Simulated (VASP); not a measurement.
# Na7Mg8Sb8 (a cell with a defect) in VASP: notebook

Runs on Na7Mg8Sb8 (a cell with a defect). Level: PBE. Tasks: single point.

All numbers are computed with VASP 6.6.1; they aren't measurements. Logs are shortened: lines on timing, memory, paths and dates and some standing lists are left out, and cuts for length are marked.

## 1. The structure

The cell holds a defect, 23 atoms: a = 9.281 Å, b = 9.281 Å, c = 7.619 Å, α = 90.00°, β = 90.00°, γ = 90.00°.

## 2. Single point, PBE

INCAR reads:

```
SYSTEM = Na7Mg8Sb8
  PREC = Accurate
  ENCUT = 520
  EDIFF = 1E-7
  ISMEAR = -1
  SIGMA = 0.1
  LREAL = Auto
  LASPH = .TRUE.
  NELM = 100
  ALGO = Fast
  ISIF = 2
  LWAVE = .FALSE.
  LCHARG = .TRUE.
  GGA = PE
  LELF = .TRUE.
  LVHAR = .TRUE.
  NBANDS = 70
```

KPOINTS reads:

```
Automatic mesh
0
G
  2 2 2
  0 0 0
```

POSCAR reads:

```
Na7Mg8Sb8
1.0
    9.2809300000      0.0000000000      0.0000000000
    0.0000000000      9.2809300000      0.0000000000
    0.0000000000      0.0000000000      7.6194180000
Mg Na Sb
8 7 8
Direct
   -0.0000256440     -0.0033138920      0.0116414403
    0.2534185690      0.2502773968     -0.0049761018
   -0.0000106670      0.5038655609      0.0116837008
    0.2463719692      0.7502801982      0.0116733325
    0.4999736018      0.0036974743     -0.0049541842
    0.7465638681      0.2502673762     -0.0049762331
    0.4999939661      0.4968461135     -0.0049579902
    0.7535681230      0.7502651135      0.0116676891
    0.2403713852     -0.0092983139      0.6386823771
    0.0000024782      0.2502222299      0.3583861655
    0.2402949920      0.5099204498      0.6386451039
   -0.2404949719      0.9905582738      0.6386470725
    0.5000077578      0.2502967914      0.3529883779
    0.7595704310      0.5098260627      0.6387041635
    0.4999531297      0.7502290180      0.3583561107
    0.2546042261      0.0049148092      0.2282670409
   -0.0000117445      0.2502779355      0.7754833768
    0.2546356884      0.4956375062      0.2282610037
   -0.0000290919      0.7502624198      0.7768048688
    0.7453499811      0.0049030647      0.2282632348
    0.4999885787      0.2502683460      0.7604794749
    0.7453647425      0.4956327653      0.2282759654
    0.4999606720      0.7502719016      0.7754919076
```

Potentials or basis: VASP PAW PBE potentials, release 64 (Mg, Na_pv, Sb).

The run is started by

```sh
cat potpaw_PBE.64/Mg/POTCAR potpaw_PBE.64/Na_pv/POTCAR potpaw_PBE.64/Sb/POTCAR > POTCAR
mpirun -np 1 vasp_std > vasp.out
```

OUTCAR:

```text
SYSTEM = Na7Mg8Sb8
   PREC = Accurate
   ENCUT = 520
   EDIFF = 1E-7
   ISMEAR = -1
   LREAL = Auto
   LASPH = .TRUE.
   NELM = 100
   ISIF = 2
   GGA = PE

 ion  position               nearest neighbor table
   1  1.000  0.997  0.012-  20 2.88  16 2.88  19 2.90  17 2.96   4 3.23   8 3.23   6 3.33   2 3.33

   2  0.253  0.250  0.995-  17 2.89  18 2.89  16 2.89  21 2.90   5 3.24   7 3.24   3 3.33   1 3.33

   3  1.000  0.504  0.012-  22 2.88  18 2.88  19 2.90  17 2.96   4 3.23   8 3.23   2 3.33   6 3.33

   4  0.246  0.750  0.012-  16 2.88  18 2.88  19 2.90  23 2.96   3 3.23   1 3.23   5 3.33   7 3.33

   5  0.500  0.004  0.995-  23 2.89  16 2.89  20 2.89  21 2.90   2 3.24   6 3.24   4 3.33   8 3.33

   6  0.747  0.250  0.995-  17 2.89  20 2.89  22 2.89  21 2.90   7 3.24   5 3.24   1 3.33   3 3.33

   7  0.500  0.497  0.995-  23 2.89  18 2.89  22 2.89  21 2.90   2 3.24   6 3.24   8 3.33   4 3.33

   8  0.754  0.750  0.012-  20 2.88  22 2.88  19 2.90  23 2.96   3 3.23   1 3.23   7 3.33   5 3.33

   9  0.240  0.991  0.639-  16 3.13
  10  0.000  0.250  0.358-  17 3.18
  11  0.240  0.510  0.639-  18 3.13
  12  0.760  0.991  0.639-  20 3.13
  13  0.500  0.250  0.353-  21 3.10
  14  0.760  0.510  0.639-  22 3.13
  15  0.500  0.750  0.358-  23 3.18
  16  0.255  0.005  0.228-   4 2.88   1 2.88   5 2.89   2 2.89   9 3.13
  17  1.000  0.250  0.775-   6 2.89   2 2.89   1 2.96   3 2.96  10 3.18
  18  0.255  0.496  0.228-   3 2.88   4 2.88   7 2.89   2 2.89  11 3.13
  19  1.000  0.750  0.777-   8 2.90   4 2.90   1 2.90   3 2.90
  20  0.745  0.005  0.228-   8 2.88   1 2.88   5 2.89   6 2.89  12 3.13
  21  0.500  0.250  0.760-   2 2.90   6 2.90   5 2.90   7 2.90  13 3.10
  22  0.745  0.496  0.228-   3 2.88   8 2.88   7 2.89   6 2.89  14 3.13
  23  0.500  0.750  0.775-   7 2.89   5 2.89   4 2.96   8 2.96  15 3.18

  LATTYP: Found a simple tetragonal cell.
 ALAT       =     9.2809300000
 C/A-ratio  =     0.8209756996

  Lattice vectors:

 A1 = (   9.2809300000,   0.0000000000,   0.0000000000)
 A2 = (   0.0000000000,   9.2809300000,   0.0000000000)
 A3 = (   0.0000000000,   0.0000000000,   7.6194180000)

Analysis of symmetry for initial positions (statically):
=====================================================================
 Subroutine PRICEL returns:
 Original cell was already a primitive cell.

 Routine SETGRP: Setting up the symmetry group for a
 simple tetragonal supercell.

 Subroutine GETGRP returns: Found  1 space group operations
 (whereof  1 operations were pure point group operations)
 out of a pool of 16 trial point group operations.

The static configuration has the point symmetry C_1 .

Analysis of symmetry for dynamics (positions and initial velocities):
=====================================================================
 Subroutine PRICEL returns:
 Original cell was already a primitive cell.

 Routine SETGRP: Setting up the symmetry group for a
 simple tetragonal supercell.

 Subroutine GETGRP returns: Found  1 space group operations
 (whereof  1 operations were pure point group operations)
 out of a pool of 16 trial point group operations.

The dynamic configuration has the point symmetry C_1 .

 Subroutine INISYM returns: Found  1 space group operations
 (whereof  1 operations are pure point group operations),
 and found     1 'primitive' translations

----------------------------------------------------------------------------------------

                                     Primitive cell

  volume of cell :     656.3036

  direct lattice vectors                    reciprocal lattice vectors
     9.280930000  0.000000000  0.000000000     0.107747823  0.000000000  0.000000000
     0.000000000  9.280930000  0.000000000     0.000000000  0.107747823  0.000000000
     0.000000000  0.000000000  7.619418000     0.000000000  0.000000000  0.131243620

  length of vectors
     9.280930000  9.280930000  7.619418000     0.107747823  0.107747823  0.131243620

  position of ions in fractional coordinates (direct lattice)
     0.999974356  0.996686108  0.011641440
     0.253418569  0.250277397  0.995023898
     0.999989333  0.503865561  0.011683701
     0.246371969  0.750280198  0.011673333
     0.499973602  0.003697474  0.995045816
     0.746563868  0.250267376  0.995023767
[... 15 lines left out ...]
     0.745364743  0.495632765  0.228275965
     0.499960672  0.750271902  0.775491908

  ion indices of the primitive-cell ions
   primitive index   ion index
                 1           1
                 2           2
                 3           3
                 4           4
                 5           5
                 6           6
[... 15 lines left out ...]
                22          22
                23          23

----------------------------------------------------------------------------------------

 KPOINTS: Automatic mesh

Automatic generation of k-mesh.
 Grid dimensions read from file:
 generate k-points for:    2    2    2

 Generating k-lattice:

  Cartesian coordinates                     Fractional coordinates (reciprocal lattice)
     0.053873911  0.000000000  0.000000000     0.500000000  0.000000000  0.000000000
     0.000000000  0.053873911  0.000000000     0.000000000  0.500000000  0.000000000
     0.000000000  0.000000000  0.065621810     0.000000000  0.000000000  0.500000000

  Length of vectors
     0.053873911  0.053873911  0.065621810

  Shift w.r.t. Gamma in fractional coordinates (k-lattice)
     0.000000000  0.000000000  0.000000000

 Subroutine IBZKPT returns following result:
 ===========================================

 Found      8 irreducible k-points:

 Following reciprocal coordinates:
            Coordinates               Weight
  0.000000  0.000000  0.000000      1.000000
  0.500000  0.000000  0.000000      1.000000
  0.000000  0.500000  0.000000      1.000000
  0.500000  0.500000  0.000000      1.000000
  0.000000  0.000000  0.500000      1.000000
  0.500000  0.000000  0.500000      1.000000
  0.000000  0.500000  0.500000      1.000000
  0.500000  0.500000  0.500000      1.000000
   k-points           NKPTS =      8   k-points in BZ     NKDIM =      8   number of bands    NBANDS=     70
   number of dos      NEDOS =    301   number of ions     NIONS =     23
   total plane-waves  NPLWV = 294000
   dimension x,y,z NGX =    70 NGY =   70 NGZ =   60
   dimension x,y,z NGXF=   140 NGYF=  140 NGZF=  120
   ions per type =               8   7   8
   NGX,Y,Z   is equivalent  to a cutoff of  12.54, 12.54, 13.09 a.u.
   NGXF,Y,Z  is equivalent  to a cutoff of  25.08, 25.08, 26.18 a.u.
 SYSTEM =  Na7Mg8Sb8
   PREC   = accura    normal or accurate (medium, high low for compatibility)
   ISTART =      0    job   : 0-new  1-cont  2-samecut
   ICHARG =      2    charge: 1-file 2-atom 10-const
   ISPIN  =      1    spin polarized calculation?
   LNONCOLLINEAR =      F non collinear calculations
   LSORBIT =      F    spin-orbit coupling
   LASPH  =      T    aspherical Exc in radial PAW
   ENCUT  =  520.0 eV  38.22 Ry    6.18 a.u.  17.26 17.26 14.17*2*pi/ulx,y,z
   NELM   =    100;   NELMIN=  2; NELMDL= -5     # of ELM steps
   EDIFF  = 0.1E-06   stopping-criterion for ELM
   LREAL  =      T    real-space projection
   EDIFFG = 0.1E-05   stopping-criterion for IOM
   NSW    =      0    number of steps for IOM
   IBRION =     -1    ionic relax: 0-MD 1-quasi-New 2-CG
   NFREE  =      0    steps in history (QN), initial steepest desc. (CG)
   ISIF   =      2    stress and relaxation
   ISYM   =      2    0-nonsym 1-usesym 2-fastsym
   POTIM  = 0.5000    time-step for ionic-motion
   TEBEG  =    0.0;   TEEND  =   0.0 temperature during run
   PSTRESS=    0.0 pullay stress
   NELECT =     105.0000    total number of electrons
   NUPDOWN=      -1.0000    fix difference up-down
   EMIN   =  10.00;   EMAX   =-10.00  energy-range for DOS
   EFERMI =   0.00;   METHOD = LEGACY
   ISMEAR =    -1;   SIGMA  =   0.10  broadening in eV -4-tet -1-fermi 0-gaus
   EFERMI_NEDOS =   21; number of points for ismear=-14 and -15
   IALGO  =     68    algorithm
   IMIX   =      4    mixing-type and parameters
     AMIX     =   0.40;   BMIX     =  1.00
     AMIX_MAG =   1.60;   BMIX_MAG =  1.00
  volume/ion in A,a.u.               =      28.53       192.56
  Fermi-wavevector in a.u.,A,eV,Ry     =   0.888730  1.679456 10.746431  0.789840
  Thomas-Fermi vector in A             =   2.010197
   LORBIT       =      0    0 simple, 1 ext, 2 COOP (PROOUT), +10 PAW based schemes
   GGA     = PE    functional components
   LHFCALC =     F    Hartree Fock is set to
   AEXX    =    0.0000 exact exchange contribution
   IVDW    =     0    specifies the selected vdW correction
   LEPSILON=     F    determine dielectric tensor
   LRPA    =     F    only Hartree local field effects (RPA)
 non-spin polarized calculation
 RMM-DIIS sequential band-by-band and
  energy-cutoff  :      520.00
  volume of cell :      656.30
 maximum number of plane-waves:     17760
 NGX is ok and might be reduce to    70
   NGX = 35   NGY = 35   NGZ = 29

 number of electron     105.0000006 magnetization

 Free energy of the ion-electron system (eV)
  ---------------------------------------------------
  ext. energy  EPLUGINS =         0.00000000
  ---------------------------------------------------
  free energy    TOTEN  =       -65.13219571 eV

  energy without entropy =      -64.93607314  energy(sigma->0) =      -65.03413442

 E-fermi :   2.8125     XC(G=0):  -8.1048

 val. band max:        2.8110360799   @ k =   0.5000   0.0000   0.0000
 cond. band min:       3.9363674712   @ k =   0.0000   0.0000   0.0000
 fundamental gap:      1.1253313913
 Fermi energy:         2.8125491921

 k-point     1 :       0.0000    0.0000    0.0000
  band No.  band energies     occupation
      1     -21.4637      2.00000
      2     -21.4632      2.00000
      3     -21.4571      2.00000
      4     -21.4569      2.00000
      5     -21.4548      2.00000
      6     -21.4547      2.00000
[... 56 lines left out ...]
     63       5.5717      0.00000
     64       5.5718      0.00000

 k-point     2 :       0.5000    0.0000    0.0000
  band No.  band energies     occupation
      1     -21.4635      2.00000
      2     -21.4634      2.00000
      3     -21.4571      2.00000
      4     -21.4569      2.00000
      5     -21.4548      2.00000
      6     -21.4547      2.00000
[... 458 lines left out ...]
     63       6.4463      0.00000
     64       6.4472      0.00000
 [bands above 64 left out]

------------------------ aborting loop because EDIFF is reached ----------------------------------------

  FORCE on cell =-STRESS in cart. coord.  units (eV):
  Direction    XX          YY          ZZ          XY          YZ          ZX
  --------------------------------------------------------------------------------------
  -------------------------------------------------------------------------------------
  Total        1.4046091      1.3802461      3.3107069     -0.0002941     -0.0038872     -0.0011306
  in kB        3.4289510      3.3694756      8.0821428     -0.0007179     -0.0094894     -0.0027601
  external PRESSURE =       4.9601898 kB  Pullay stress =       0.0000000 kB

 VOLUME and BASIS-vectors are now :
 -----------------------------------------------------------------------------
  energy-cutoff  :      520.00
  volume of cell :      656.30
      direct lattice vectors                 reciprocal lattice vectors
     9.280930000  0.000000000  0.000000000     0.107747823  0.000000000  0.000000000
     0.000000000  9.280930000  0.000000000     0.000000000  0.107747823  0.000000000
     0.000000000  0.000000000  7.619418000     0.000000000  0.000000000  0.131243620

 POSITION                                       TOTAL-FORCE (eV/Angst)
 -----------------------------------------------------------------------------------
      9.28069      9.25017      0.08870         0.000049      0.000915     -0.002240
      2.35196      2.32281      7.58150         0.000951      0.000106     -0.001529
      9.28083      4.67634      0.08902         0.000086     -0.001495     -0.002994
      2.28656      6.96330      0.08894         0.001392     -0.000318     -0.002692
      4.64022      0.03432      7.58167         0.000173      0.001145     -0.001910
      6.92881      2.32271      7.58150        -0.001197     -0.000090     -0.001404
[... 15 lines left out ...]
      6.91768      4.59993      1.73933         0.006111     -0.000796      0.015365
      4.64010      6.96322      5.90880        -0.000022     -0.000054     -0.010861
 -----------------------------------------------------------------------------------
    total drift:                               -0.000044      0.003664      0.019141

  FREE ENERGIE OF THE ION-ELECTRON SYSTEM (eV)
  ---------------------------------------------------
  free  energy   TOTEN  =       -65.1321957066 eV

  energy  without entropy=      -64.9360731372  energy(sigma->0) =      -65.03413442
```

It took 9.2 min on 1 thread of Intel Xeon Platinum 8488C (Sapphire Rapids), shared host; peak memory 0.77 GiB.

Results:

```
Free energy            : -65.1322 eV
Pressure               : 0.5 GPa
Largest force          : 0.017 eV/Å
Band gap on the k mesh : none (metal or under the smearing width)
```

Forces on the atoms (eV/Å):
```
Mg   0.000  0.001 -0.002
Mg   0.001  0.000 -0.002
Mg   0.000 -0.001 -0.003
Mg   0.001  0.000 -0.003
Mg   0.000  0.001 -0.002
Mg  -0.001  0.000 -0.001
Mg   0.000 -0.001 -0.002
Mg  -0.001  0.000 -0.003
Na  -0.001 -0.001  0.001
Na   0.000  0.000 -0.001
Na   0.000  0.000  0.001
Na   0.001  0.000  0.001
Na   0.000  0.000  0.001
Na   0.001  0.001  0.000
Na   0.000  0.000 -0.001
Sb  -0.004  0.003  0.016
Sb   0.000  0.000 -0.011
Sb  -0.006 -0.001  0.015
Sb   0.000 -0.002 -0.013
Sb   0.005  0.003  0.016
Sb  -0.001  0.000 -0.011
Sb   0.006 -0.001  0.015
Sb   0.000  0.000 -0.011
```

Stress tensor (GPa, compression positive):
```
0.34 0.00 0.00
0.00 0.34 0.00
0.00 0.00 0.81
```

Caveat: the k mesh is coarse (spacing up to 0.41 Å⁻¹), so the values aren't converged. The run has no spin-orbit coupling, so splittings on Sb are missing.

(Part 1 of 2 ends here.)
